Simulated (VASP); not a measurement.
# O (Fmmm) in VASP: single point with PBE+D3(BJ)

Aim: the single point of O with PBE+D3(BJ).

Everything below comes from runs of VASP 6.6.1. Logs are shortened: lines on timing, memory, paths and dates and some standing lists are left out, and cuts for length are marked.

## 1. The cell of the first run

The structure is orthorhombic, space group Fmmm (No. 69). Conventional cell: a = 3.378 Å, b = 3.401 Å, c = 8.159 Å, α = 90.00°, β = 90.00°, γ = 90.00°. Within 1.6 Å of O (site symmetry mm2) lie 1 O at 1.21 Å.

## 2. Single point, PBE+D3(BJ)

INCAR

```
  PREC = Accurate
  ENCUT = 520
  EDIFF = 1E-6
  ISMEAR = 0
  SIGMA = 0.1
  LREAL = F
  LASPH = T
  NELM = 100
  ALGO = Normal
  ISIF = 2
  LWAVE = F
  LCHARG = T
  GGA = PE
  IVDW = 12
  LELF = T
  LVHAR = T
  NBANDS = 34
```

KPOINTS

```
Automatic mesh
0
Gamma
  10 10 6
```

POSCAR

```
O
1.0
    3.3780326286      0.0000000000      0.0000000000
    0.0000000000      3.4014463725      0.0000000000
    0.0000000000      0.0000000000      8.1585531786
O
8
Direct
    0.0000000000      0.0000000000      0.0743521115
    0.5000000000      0.0000000000      0.4256478885
    0.0000000000      0.5000000000      0.5743521115
    0.5000000000      0.5000000000      0.9256478885
    0.5000000000      0.0000000000      0.5743521115
    0.0000000000      0.0000000000      0.9256478885
    0.5000000000      0.5000000000      0.0743521115
    0.0000000000      0.5000000000      0.4256478885
```

Potentials or basis: VASP PAW PBE potentials, release 64 (O).

Launch:

```console
cat potpaw_PBE.64/O/POTCAR > POTCAR
mpirun -np 1 vasp_std > vasp.out
```

OUTCAR:

```text
PREC = Accurate
   ENCUT = 520
   EDIFF = 1E-6
   ISMEAR = 0
   LREAL = F
   LASPH = T
   NELM = 100
   ISIF = 2
   GGA = PE
   IVDW = 12
 IVDW          = 12

 ion  position               nearest neighbor table
   1  0.000  0.000  0.074-   6 1.21
   2  0.500  0.000  0.426-   5 1.21
   3  0.000  0.500  0.574-   8 1.21
   4  0.500  0.500  0.926-   7 1.21
   5  0.500  0.000  0.574-   2 1.21
   6  0.000  0.000  0.926-   1 1.21
   7  0.500  0.500  0.074-   4 1.21
   8  0.000  0.500  0.426-   3 1.21

  LATTYP: Found a simple orthorhombic cell.
 ALAT       =     3.3780326286
 B/A-ratio  =     1.0069311775
 C/A-ratio  =     2.4151789149

  Lattice vectors:

 A1 = (   3.3780326286,   0.0000000000,   0.0000000000)
 A2 = (   0.0000000000,   3.4014463725,   0.0000000000)
 A3 = (   0.0000000000,   0.0000000000,   8.1585531786)

Analysis of symmetry for initial positions (statically):
=====================================================================
 Subroutine PRICEL returns following result:

  LATTYP: Found a face centered orthorhombic cell.
 ALAT       =     3.3780326286
 B/A-ratio  =     1.0069311775
 C/A-ratio  =     2.4151789149

  Lattice vectors:

 A1 = (   0.0000000000,  -1.7007231862,  -4.0792765893)
 A2 = (   1.6890163143,   0.0000000000,  -4.0792765893)
 A3 = (   1.6890163143,  -1.7007231862,   0.0000000000)

   4 primitive cells build up your supercell.

 Routine SETGRP: Setting up the symmetry group for a
 simple orthorhombic supercell.

 Subroutine GETGRP returns: Found  8 space group operations
 (whereof  8 operations were pure point group operations)
 out of a pool of  8 trial point group operations.

The static configuration has the point symmetry D_2h.

Analysis of symmetry for dynamics (positions and initial velocities):
=====================================================================
 Subroutine PRICEL returns following result:

  LATTYP: Found a face centered orthorhombic cell.
 ALAT       =     3.3780326286
 B/A-ratio  =     1.0069311775
 C/A-ratio  =     2.4151789149

  Lattice vectors:

 A1 = (   0.0000000000,  -1.7007231862,  -4.0792765893)
 A2 = (   1.6890163143,   0.0000000000,  -4.0792765893)
 A3 = (   1.6890163143,  -1.7007231862,   0.0000000000)

   4 primitive cells build up your supercell.

 Routine SETGRP: Setting up the symmetry group for a
 simple orthorhombic supercell.

 Subroutine GETGRP returns: Found  8 space group operations
 (whereof  8 operations were pure point group operations)
 out of a pool of  8 trial point group operations.

The dynamic configuration has the point symmetry D_2h.

 Subroutine INISYM returns: Found  8 space group operations
 (whereof  8 operations are pure point group operations),
 and found     4 'primitive' translations

----------------------------------------------------------------------------------------

                                     Primitive cell

  volume of cell :      23.4358

  direct lattice vectors                    reciprocal lattice vectors
     0.000000000 -1.700723186 -4.079276589    -0.296030296 -0.293992582 -0.122570752
     1.689016314  0.000000000 -4.079276589     0.296030296  0.293992582 -0.122570752
     1.689016314 -1.700723186  0.000000000     0.296030296 -0.293992582  0.122570752

  length of vectors
     4.419610486  4.415118753  2.396922082     0.434843838  0.434843838  0.434843838

  position of ions in fractional coordinates (direct lattice)
     0.925647889  0.925647889  0.074352111
     0.074352111  0.074352111  0.925647889

  ion indices of the primitive-cell ions
   primitive index   ion index
                 1           1
                 2           6

----------------------------------------------------------------------------------------

 KPOINTS: Automatic mesh

Automatic generation of k-mesh.
 Grid dimensions read from file:
 generate k-points for:   10   10    6

 Generating k-lattice:

  Cartesian coordinates                     Fractional coordinates (reciprocal lattice)
     0.029603030  0.000000000  0.000000000     0.100000000  0.000000000  0.000000000
     0.000000000  0.029399258  0.000000000     0.000000000  0.100000000  0.000000000
     0.000000000  0.000000000  0.020428459     0.000000000  0.000000000  0.166666667

  Length of vectors
     0.029603030  0.029399258  0.020428459

  Shift w.r.t. Gamma in fractional coordinates (k-lattice)
     0.000000000  0.000000000  0.000000000

 Subroutine IBZKPT returns following result:
 ===========================================

 Found    144 irreducible k-points:

 Following reciprocal coordinates:
            Coordinates               Weight
  0.000000  0.000000  0.000000      1.000000
  0.100000  0.000000  0.000000      2.000000
  0.200000  0.000000  0.000000      2.000000
  0.300000  0.000000  0.000000      2.000000
  0.400000  0.000000  0.000000      2.000000
  0.500000  0.000000  0.000000      1.000000
[... 16 lines left out ...]
  0.400000  0.300000  0.000000      4.000000
  0.500000  0.300000  0.000000      2.000000
 [... further k-points ...]
   k-points           NKPTS =    144   k-points in BZ     NKDIM =    144   number of bands    NBANDS=     34
   number of dos      NEDOS =    301   number of ions     NIONS =      8
   total plane-waves  NPLWV =  50176
   dimension x,y,z NGX =    28 NGY =   28 NGZ =   64
   dimension x,y,z NGXF=    56 NGYF=   56 NGZF=  128
   ions per type =               8
   NGX,Y,Z   is equivalent  to a cutoff of  13.78, 13.69, 13.04 a.u.
   NGXF,Y,Z  is equivalent  to a cutoff of  27.56, 27.37, 26.08 a.u.
 SYSTEM =  unknown system
   PREC   = accura    normal or accurate (medium, high low for compatibility)
   ISTART =      0    job   : 0-new  1-cont  2-samecut
   ICHARG =      2    charge: 1-file 2-atom 10-const
   ISPIN  =      1    spin polarized calculation?
   LNONCOLLINEAR =      F non collinear calculations
   LSORBIT =      F    spin-orbit coupling
   LASPH  =      T    aspherical Exc in radial PAW
   ENCUT  =  520.0 eV  38.22 Ry    6.18 a.u.   6.28  6.32 15.17*2*pi/ulx,y,z
   NELM   =    100;   NELMIN=  2; NELMDL= -5     # of ELM steps
   EDIFF  = 0.1E-05   stopping-criterion for ELM
   LREAL  =      F    real-space projection
   EDIFFG = 0.1E-04   stopping-criterion for IOM
   NSW    =      0    number of steps for IOM
   IBRION =     -1    ionic relax: 0-MD 1-quasi-New 2-CG
   NFREE  =      0    steps in history (QN), initial steepest desc. (CG)
   ISIF   =      2    stress and relaxation
   ISYM   =      2    0-nonsym 1-usesym 2-fastsym
   POTIM  = 0.5000    time-step for ionic-motion
   TEBEG  =    0.0;   TEEND  =   0.0 temperature during run
   PSTRESS=    0.0 pullay stress
   NELECT =      48.0000    total number of electrons
   NUPDOWN=      -1.0000    fix difference up-down
   EMIN   =  10.00;   EMAX   =-10.00  energy-range for DOS
   EFERMI =   0.00;   METHOD = LEGACY
   ISMEAR =     0;   SIGMA  =   0.10  broadening in eV -4-tet -1-fermi 0-gaus
   EFERMI_NEDOS =   21; number of points for ismear=-14 and -15
   IALGO  =     38    algorithm
   IMIX   =      4    mixing-type and parameters
     AMIX     =   0.40;   BMIX     =  1.00
     AMIX_MAG =   1.60;   BMIX_MAG =  1.00
  volume/ion in A,a.u.               =      11.72        79.08
  Fermi-wavevector in a.u.,A,eV,Ry     =   1.309710  2.474992 23.338610  1.715339
  Thomas-Fermi vector in A             =   2.440290
   LORBIT       =      0    0 simple, 1 ext, 2 COOP (PROOUT), +10 PAW based schemes
   GGA     = PE    functional components
   LHFCALC =     F    Hartree Fock is set to
   AEXX    =    0.0000 exact exchange contribution
   IVDW    =    12    specifies the selected vdW correction
   LEPSILON=     F    determine dielectric tensor
   LRPA    =     F    only Hartree local field effects (RPA)
 non-spin polarized calculation
 Gauss-broadening in eV      SIGMA  =   0.10
  energy-cutoff  :      520.00
  volume of cell :       93.74
 maximum number of plane-waves:      2548
 NGX is ok and might be reduce to    28
   NGX = 13   NGY = 13   NGZ = 31

 number of electron      47.9999955 magnetization

 Free energy of the ion-electron system (eV)
  ---------------------------------------------------
  ext. energy  EPLUGINS =         0.00000000
  ---------------------------------------------------
  free energy    TOTEN  =       -38.72935306 eV

  energy without entropy =      -38.72335672  energy(sigma->0) =      -38.72635489

 E-fermi :   0.1708     XC(G=0):  -9.1484

 val. band max:        0.1081179765   @ k =   0.0000   0.5000   0.0000
 cond. band min:       0.1842396961   @ k =   0.5000   0.0000   0.0000
 fundamental gap:      0.0761217196
 Fermi energy:         0.1708219457

 k-point     1 :       0.0000    0.0000    0.0000
  band No.  band energies     occupation
      1     -27.3415      2.00000
      2     -27.3211      2.00000
      3     -25.9693      2.00000
      4     -25.9693      2.00000
      5     -14.9735      2.00000
      6     -14.6120      2.00000
[... 26 lines left out ...]
     33      10.7503      0.00000
     34      10.7682      0.00000

 k-point     2 :       0.1000    0.0000    0.0000
  band No.  band energies     occupation
      1     -27.3086      2.00000
      2     -27.2893      2.00000
      3     -26.0030      2.00000
      4     -26.0026      2.00000
      5     -14.9244      2.00000
      6     -14.5695      2.00000
[... 26 lines left out ...]
     33      10.7349      0.00000
     34      10.9951      0.00000

 k-point     3 :       0.2000    0.0000    0.0000
  band No.  band energies     occupation
      1     -27.2123      2.00000
      2     -27.1948      2.00000
      3     -26.1012      2.00000
      4     -26.0993      2.00000
      5     -14.7805      2.00000
      6     -14.4452      2.00000
[... 26 lines left out ...]
     33      10.7510      0.00000
     34      11.6221      0.00000
[... 704 lines left out ...]
 k-point    23 :       0.4000    0.3000    0.0000
  band No.  band energies     occupation
      1     -26.7546      2.00000
      2     -26.7456      2.00000
      3     -26.5012      2.00000
      4     -26.4986      2.00000
      5     -14.0362      2.00000
      6     -13.8524      2.00000
[... 26 lines left out ...]
     33      11.5675      0.00000
     34      12.8408      0.00000

 k-point    24 :       0.5000    0.3000    0.0000
  band No.  band energies     occupation
      1     -26.6247      2.00000
      2     -26.6247      2.00000
      3     -26.6190      2.00000
      4     -26.6190      2.00000
      5     -13.8139      2.00000
      6     -13.8139      2.00000
[... 26 lines left out ...]
     33      12.1766      0.00000
     34      12.1766      0.00000

 [... further k-points ...]

------------------------ aborting loop because EDIFF is reached ----------------------------------------

 Edisp (eV)   -0.56117

 E8    (eV) :    -0.1352

  FORCE on cell =-STRESS in cart. coord.  units (eV):
  Direction    XX          YY          ZZ          XY          YZ          ZX
  --------------------------------------------------------------------------------------
  -------------------------------------------------------------------------------------
  Total      -0.26671    -0.33153     5.71727    -0.00000     0.00000     0.00000
  in kB      -4.55830    -5.66629    97.71446    -0.00000     0.00000     0.00000
  external pressure =       29.16 kB  Pullay stress =        0.00 kB

 VOLUME and BASIS-vectors are now :
 -----------------------------------------------------------------------------
  energy-cutoff  :      520.00
  volume of cell :       93.74
      direct lattice vectors                 reciprocal lattice vectors
     3.378032629  0.000000000  0.000000000     0.296030296  0.000000000  0.000000000
     0.000000000  3.401446373  0.000000000     0.000000000  0.293992582  0.000000000
     0.000000000  0.000000000  8.158553179     0.000000000  0.000000000  0.122570752

 POSITION                                       TOTAL-FORCE (eV/Angst)
 -----------------------------------------------------------------------------------
      0.00000      0.00000      0.60661        -0.000000      0.000000      1.232273
      1.68902      0.00000      3.47267         0.000000      0.000000     -1.232273
      0.00000      1.70072      4.68588         0.000000     -0.000000      1.232273
      1.68902      1.70072      7.55195         0.000000     -0.000000     -1.232273
      1.68902      0.00000      4.68588         0.000000      0.000000      1.232273
      0.00000      0.00000      7.55195         0.000000     -0.000000     -1.232273
      1.68902      1.70072      0.60661         0.000000     -0.000000      1.232273
      0.00000      1.70072      3.47267        -0.000000      0.000000     -1.232273
 -----------------------------------------------------------------------------------
    total drift:                                0.000000      0.000000      0.000000

  FREE ENERGIE OF THE ION-ELECTRON SYSTEM (eV)
  ---------------------------------------------------
  free  energy   TOTEN  =       -39.2905197408 eV

  energy  without entropy=      -39.2845233999  energy(sigma->0) =      -39.28752157
```

It took 4.9 min on 1 thread of Intel Xeon Platinum 8488C (Sapphire Rapids), shared host; peak memory 0.41 GiB.

What came out:

| Item | Value |
| --- | --- |
| Free energy | -39.2905 eV |
| Pressure | 2.9 GPa |
| Largest force | 1.232 eV/Å |
| Band gap on the k mesh | 0.08 eV |
| Dispersion energy per atom | -0.070 eV |

Forces on the atoms (eV/Å):
```
O    0.000  0.000  1.232
O    0.000  0.000 -1.232
O    0.000  0.000  1.232
O    0.000  0.000 -1.232
O    0.000  0.000  1.232
O    0.000  0.000 -1.232
O    0.000  0.000  1.232
O    0.000  0.000 -1.232
```

Stress tensor (GPa, compression positive):
```
-0.46  0.00  0.00
 0.00 -0.57  0.00
 0.00  0.00  9.77
```

Caveat: the standard files for N, O and F lose accuracy on very short bonds; spin is off for a triplet molecule; the stress differs along the axes, from -1 to 10 GPa; forces of over 1 eV/Å act on the atoms, so gaps and moduli don't describe the material at rest. A k mesh can miss the band edges.
